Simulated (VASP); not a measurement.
# TaBe12 (I4/mmm) in VASP: single point with PBE

Aim: the single point of TaBe12 with PBE.

All numbers are computed with VASP 6.6.1; they aren't measurements. Logs are shortened: lines on timing, memory, paths and dates and some standing lists are left out, and cuts for length are marked.

## (1) The structure

Symmetry: I4/mmm, No. 139, tetragonal system. Conventional cell: a = 7.306 Å, b = 7.306 Å, c = 4.202 Å, α = 90.00°, β = 90.00°, γ = 90.00°. Ta (site symmetry 4/mmm) is surrounded by 20 Be at 2.57 to 2.79 Å. Be (site symmetry m2m) is surrounded by 9 Be at 2.16 to 2.33 Å. Be (site symmetry 2/m) has 10 Be at 2.10 to 2.24 Å as nearest neighbours. Around Be (site symmetry m2m) lie 10 Be at 2.12 to 2.33 Å.

The cell comes from a database or a generator and needn't be the stable form of this composition.

## (2) Single point, PBE

File INCAR:

```
SYSTEM = TaBe12
PREC = Accurate
ENCUT = 520
EDIFF = 1E-6
ISMEAR = 0
SIGMA = 0.1
LREAL = .False.
LASPH = .True.
NELM = 100
ALGO = Fast
ISIF = 2
LWAVE = .False.
LCHARG = .False.
GGA = PE
NBANDS = 30
```

File KPOINTS:

```
Automatic mesh
0
Gamma
  10 10 10
  0 0 0
```

File POSCAR:

```
TaBe12
1.0
   -3.6527551396      3.6527551396      2.1010679245
    3.6527551396     -3.6527551396      2.1010679245
    3.6527551396      3.6527551396     -2.1010679245
Ta Be
1 12
Direct
    0.0000000000      0.0000000000      0.0000000000
    0.0000000000      0.6478100803      0.6478100803
    0.5000000000      0.5000000000      0.5000000000
    0.3521899197      0.0000000000      0.3521899197
    0.5000000000      0.7167121829      0.2167121829
    0.0000000000      0.3521899197      0.3521899197
    0.0000000000      0.5000000000      0.0000000000
    0.6478100803      0.0000000000      0.6478100803
    0.7167121829      0.5000000000      0.2167121829
    0.5000000000      0.2832878171      0.7832878171
    0.5000000000      0.0000000000      0.0000000000
    0.2832878171      0.5000000000      0.7832878171
    0.0000000000      0.0000000000      0.5000000000
```

Potentials or basis: VASP PAW PBE potentials, release 64 (Ta_pv, Be).

Started as:

```
cat potpaw_PBE.64/Ta_pv/POTCAR potpaw_PBE.64/Be/POTCAR > POTCAR
mpirun -np 1 vasp_std > vasp.out
```

OUTCAR:

```text
SYSTEM = TaBe12
   PREC = Accurate
   ENCUT = 520
   EDIFF = 1E-6
   ISMEAR = 0
   LREAL = .False.
   LASPH = .True.
   NELM = 100
   ISIF = 2
   GGA = PE

 ion  position               nearest neighbor table
   1  0.000  0.000  0.000-   2 2.57   4 2.57   6 2.57   8 2.57   9 2.63   5 2.63  10 2.63  12 2.63
                             9 2.63   5 2.63  10 2.63  12 2.63  13 2.79   7 2.79   7 2.79  11 2.79
   2  0.000  0.648  0.648-   6 2.16   7 2.24  11 2.24  13 2.24   3 2.24  10 2.32  10 2.32  12 2.33
                             9 2.33   1 2.57
   3  0.500  0.500  0.500-  13 2.10  13 2.10  10 2.12  12 2.12   5 2.12   9 2.12   8 2.24   4 2.24
                             6 2.24   2 2.24   1 2.79   1 2.79
   4  0.352  0.000  0.352-   8 2.16   3 2.24  11 2.24  13 2.24   7 2.24   9 2.32   9 2.32   5 2.33
                            10 2.33   1 2.57
   5  0.500  0.717  0.217-   3 2.12  11 2.12  13 2.12   7 2.12   9 2.24  12 2.24   6 2.32   6 2.32
                             4 2.33   8 2.33   1 2.63   1 2.63
   6  0.000  0.352  0.352-   2 2.16   3 2.24   7 2.24  13 2.24  11 2.24   5 2.32   5 2.32   9 2.33
                            12 2.33   1 2.57
   7  0.000  0.500  0.000-  11 2.10  11 2.10  12 2.12   9 2.12  10 2.12   5 2.12   6 2.24   8 2.24
                             4 2.24   2 2.24   1 2.79   1 2.79
   8  0.648  0.000  0.648-   4 2.16   7 2.24  11 2.24  13 2.24   3 2.24  12 2.32  12 2.32  10 2.33
                             5 2.33   1 2.57
   9  0.717  0.500  0.217-   3 2.12   7 2.12  13 2.12  11 2.12   5 2.24  10 2.24   4 2.32   4 2.32
                             6 2.33   2 2.33   1 2.63   1 2.63
  10  0.500  0.283  0.783-   3 2.12  11 2.12   7 2.12  13 2.12  12 2.24   9 2.24   2 2.32   2 2.32
                             8 2.33   4 2.33   1 2.63   1 2.63
  11  0.500  0.000  0.000-   7 2.10   7 2.10  10 2.12   5 2.12  12 2.12   9 2.12   4 2.24   8 2.24
                             2 2.24   6 2.24   1 2.79   1 2.79
  12  0.283  0.500  0.783-   3 2.12   7 2.12  11 2.12  13 2.12   5 2.24  10 2.24   8 2.32   8 2.32
                             2 2.33   6 2.33   1 2.63   1 2.63
  13  0.000  0.000  0.500-   3 2.10   3 2.10  12 2.12   9 2.12   5 2.12  10 2.12   4 2.24   6 2.24
                             8 2.24   2 2.24   1 2.79   1 2.79

  LATTYP: Found a body centered tetragonal cell.
 ALAT       =     7.3055102792
 C/A-ratio  =     0.5752008673

  Lattice vectors:

 A1 = (  -3.6527551396,   3.6527551396,   2.1010679245)
 A2 = (   3.6527551396,  -3.6527551396,   2.1010679245)
 A3 = (   3.6527551396,   3.6527551396,  -2.1010679245)

Analysis of symmetry for initial positions (statically):
=====================================================================
 Subroutine PRICEL returns:
 Original cell was already a primitive cell.

 Routine SETGRP: Setting up the symmetry group for a
 body centered tetragonal supercell.

 Subroutine GETGRP returns: Found 16 space group operations
 (whereof 16 operations were pure point group operations)
 out of a pool of 16 trial point group operations.

The static configuration has the point symmetry D_4h.

Analysis of symmetry for dynamics (positions and initial velocities):
=====================================================================
 Subroutine PRICEL returns:
 Original cell was already a primitive cell.

 Routine SETGRP: Setting up the symmetry group for a
 body centered tetragonal supercell.

 Subroutine GETGRP returns: Found 16 space group operations
 (whereof 16 operations were pure point group operations)
 out of a pool of 16 trial point group operations.

The dynamic configuration has the point symmetry D_4h.

 Subroutine INISYM returns: Found 16 space group operations
 (whereof 16 operations are pure point group operations),
 and found     1 'primitive' translations

----------------------------------------------------------------------------------------

                                     Primitive cell

  volume of cell :     112.1350

  direct lattice vectors                    reciprocal lattice vectors
    -3.652755140  3.652755140  2.101067925     0.000000000  0.136882978  0.237974220
     3.652755140 -3.652755140  2.101067925     0.136882978  0.000000000  0.237974220
     3.652755140  3.652755140 -2.101067925     0.136882978  0.136882978  0.000000000

  length of vectors
     5.576712889  5.576712889  5.576712889     0.274533566  0.274533566  0.193581763

  position of ions in fractional coordinates (direct lattice)
     0.000000000  0.000000000  0.000000000
     0.000000000  0.647810080  0.647810080
     0.500000000  0.500000000  0.500000000
     0.352189920  0.000000000  0.352189920
[... 49 lines left out ...]

 Found    102 irreducible k-points:

 Following reciprocal coordinates:
            Coordinates               Weight
  0.000000  0.000000  0.000000      1.000000
  0.100000  0.000000  0.000000      8.000000
  0.200000  0.000000  0.000000      8.000000
  0.300000  0.000000  0.000000      8.000000
  0.400000 -0.000000  0.000000      8.000000
  0.500000 -0.000000  0.000000      4.000000
[... 16 lines left out ...]
  0.300000  0.300000  0.000000      8.000000
  0.400000  0.300000  0.000000     16.000000
 [... further k-points ...]
   k-points           NKPTS =    102   k-points in BZ     NKDIM =    102   number of bands    NBANDS=     30
   number of dos      NEDOS =    301   number of ions     NIONS =     13
   total plane-waves  NPLWV =  74088
   dimension x,y,z NGX =    42 NGY =   42 NGZ =   42
   dimension x,y,z NGXF=    84 NGYF=   84 NGZF=   84
   ions per type =               1  12
   NGX,Y,Z   is equivalent  to a cutoff of  12.52, 12.52, 12.52 a.u.
   NGXF,Y,Z  is equivalent  to a cutoff of  25.04, 25.04, 25.04 a.u.
 SYSTEM =  TaBe12
   PREC   = accura    normal or accurate (medium, high low for compatibility)
   ISTART =      0    job   : 0-new  1-cont  2-samecut
   ICHARG =      2    charge: 1-file 2-atom 10-const
   ISPIN  =      1    spin polarized calculation?
   LNONCOLLINEAR =      F non collinear calculations
   LSORBIT =      F    spin-orbit coupling
   LASPH  =      T    aspherical Exc in radial PAW
   ENCUT  =  520.0 eV  38.22 Ry    6.18 a.u.  10.37 10.37 10.37*2*pi/ulx,y,z
   NELM   =    100;   NELMIN=  2; NELMDL= -5     # of ELM steps
   EDIFF  = 0.1E-05   stopping-criterion for ELM
   LREAL  =      F    real-space projection
   EDIFFG = 0.1E-04   stopping-criterion for IOM
   NSW    =      0    number of steps for IOM
   IBRION =     -1    ionic relax: 0-MD 1-quasi-New 2-CG
   NFREE  =      0    steps in history (QN), initial steepest desc. (CG)
   ISIF   =      2    stress and relaxation
   ISYM   =      2    0-nonsym 1-usesym 2-fastsym
   POTIM  = 0.5000    time-step for ionic-motion
   TEBEG  =    0.0;   TEEND  =   0.0 temperature during run
   PSTRESS=    0.0 pullay stress
   NELECT =      35.0000    total number of electrons
   NUPDOWN=      -1.0000    fix difference up-down
   EMIN   =  10.00;   EMAX   =-10.00  energy-range for DOS
   EFERMI =   0.00;   METHOD = LEGACY
   ISMEAR =     0;   SIGMA  =   0.10  broadening in eV -4-tet -1-fermi 0-gaus
   EFERMI_NEDOS =   21; number of points for ismear=-14 and -15
   IALGO  =     68    algorithm
   IMIX   =      4    mixing-type and parameters
     AMIX     =   0.40;   BMIX     =  1.00
     AMIX_MAG =   1.60;   BMIX_MAG =  1.00
  volume/ion in A,a.u.               =       8.63        58.21
  Fermi-wavevector in a.u.,A,eV,Ry     =   1.110496  2.098534 16.778732  1.233202
  Thomas-Fermi vector in A             =   2.247049
   LORBIT       =      0    0 simple, 1 ext, 2 COOP (PROOUT), +10 PAW based schemes
   GGA     = PE    functional components
   LHFCALC =     F    Hartree Fock is set to
   AEXX    =    0.0000 exact exchange contribution
   IVDW    =     0    specifies the selected vdW correction
   LEPSILON=     F    determine dielectric tensor
   LRPA    =     F    only Hartree local field effects (RPA)
 non-spin polarized calculation
 RMM-DIIS sequential band-by-band and
 Gauss-broadening in eV      SIGMA  =   0.10
  energy-cutoff  :      520.00
  volume of cell :      112.14
 maximum number of plane-waves:      3043
 NGX is ok and might be reduce to    42
   NGX = 21   NGY = 21   NGZ = 21

 number of electron      35.0000002 magnetization

 Free energy of the ion-electron system (eV)
  ---------------------------------------------------
  ext. energy  EPLUGINS =         0.00000000
  ---------------------------------------------------
  free energy    TOTEN  =       -58.81468945 eV

  energy without entropy =      -58.80158138  energy(sigma->0) =      -58.80813541

 E-fermi :   6.3797     XC(G=0): -10.9459

 val. band max:        6.3717229816   @ k =   0.4000  -0.0000   0.0000
 cond. band min:       6.3832251934   @ k =  -0.1000   0.5000   0.1000
 fundamental gap:      0.0115022118
 Fermi energy:         6.3797084944

 k-point     1 :       0.0000    0.0000    0.0000
  band No.  band energies     occupation
      1     -27.8380      2.00000
      2     -27.8380      2.00000
      3     -27.8063      2.00000
      4      -4.0938      2.00000
      5      -0.6228      2.00000
      6       0.4134      2.00000
[... 757 lines left out ...]
     28      12.2994      0.00000
     29      12.6509      0.00000

 [... further k-points ...]

 [bands above 29 left out]

------------------------ aborting loop because EDIFF is reached ----------------------------------------

  FORCE on cell =-STRESS in cart. coord.  units (eV):
  Direction    XX          YY          ZZ          XY          YZ          ZX
  --------------------------------------------------------------------------------------
  -------------------------------------------------------------------------------------
  Total        0.1332974      0.1332974      0.1270381      0.0000000     -0.0000000      0.0000000
  in kB        1.9045440      1.9045440      1.8151113      0.0000000     -0.0000000      0.0000000
  external PRESSURE =       1.8747331 kB  Pullay stress =       0.0000000 kB

 VOLUME and BASIS-vectors are now :
 -----------------------------------------------------------------------------
  energy-cutoff  :      520.00
  volume of cell :      112.14
      direct lattice vectors                 reciprocal lattice vectors
    -3.652755140  3.652755140  2.101067925     0.000000000  0.136882978  0.237974220
     3.652755140 -3.652755140  2.101067925     0.136882978  0.000000000  0.237974220
     3.652755140  3.652755140 -2.101067925     0.136882978  0.136882978  0.000000000

 POSITION                                       TOTAL-FORCE (eV/Angst)
 -----------------------------------------------------------------------------------
      0.00000      0.00000      0.00000         0.000000      0.000000     -0.000000
      4.73258      0.00000      0.00000        -0.004738      0.000000      0.000000
      1.82638      1.82638      1.05053         0.000000      0.000000      0.000000
      0.00000      2.57293      0.00000         0.000000      0.004738     -0.000000
      1.58319      0.00000      2.10107         0.000462      0.000000      0.000000
      2.57293      0.00000      0.00000         0.004738      0.000000     -0.000000
      1.82638     -1.82638      1.05053         0.000000      0.000000     -0.000000
      0.00000      4.73258      0.00000         0.000000     -0.004738      0.000000
      0.00000      1.58319      2.10107         0.000000      0.000462      0.000000
      2.06956      3.65276      0.00000        -0.000462      0.000000     -0.000000
     -1.82638      1.82638      1.05053         0.000000      0.000000     -0.000000
      3.65276      2.06956      0.00000         0.000000     -0.000462     -0.000000
      1.82638      1.82638     -1.05053         0.000000      0.000000     -0.000000
 -----------------------------------------------------------------------------------
    total drift:                               -0.000000     -0.000000      0.000000

  FREE ENERGIE OF THE ION-ELECTRON SYSTEM (eV)
  ---------------------------------------------------
  free  energy   TOTEN  =       -58.8146894508 eV

  energy  without entropy=      -58.8015813752  energy(sigma->0) =      -58.80813541
```

Run time: 6.5 min. Hardware: 1 thread of Intel Xeon Platinum 8488C (Sapphire Rapids), shared host; peak memory 0.45 GiB.

What came out:

| Quantity | Value |
| --- | --- |
| Free energy | -58.8147 eV |
| Pressure | 0.2 GPa |
| Largest force | 0.005 eV/Å |
| Band gap on the k mesh | none (metal or under the smearing width) |

Forces in eV/Å, atoms in the order of the input:
```
Ta   0.000  0.000  0.000
Be  -0.005  0.000  0.000
Be   0.000  0.000  0.000
Be   0.000  0.005  0.000
Be   0.000  0.000  0.000
Be   0.005  0.000  0.000
Be   0.000  0.000  0.000
Be   0.000 -0.005  0.000
Be   0.000  0.000  0.000
Be   0.000  0.000  0.000
Be   0.000  0.000  0.000
Be   0.000  0.000  0.000
Be   0.000  0.000  0.000
```
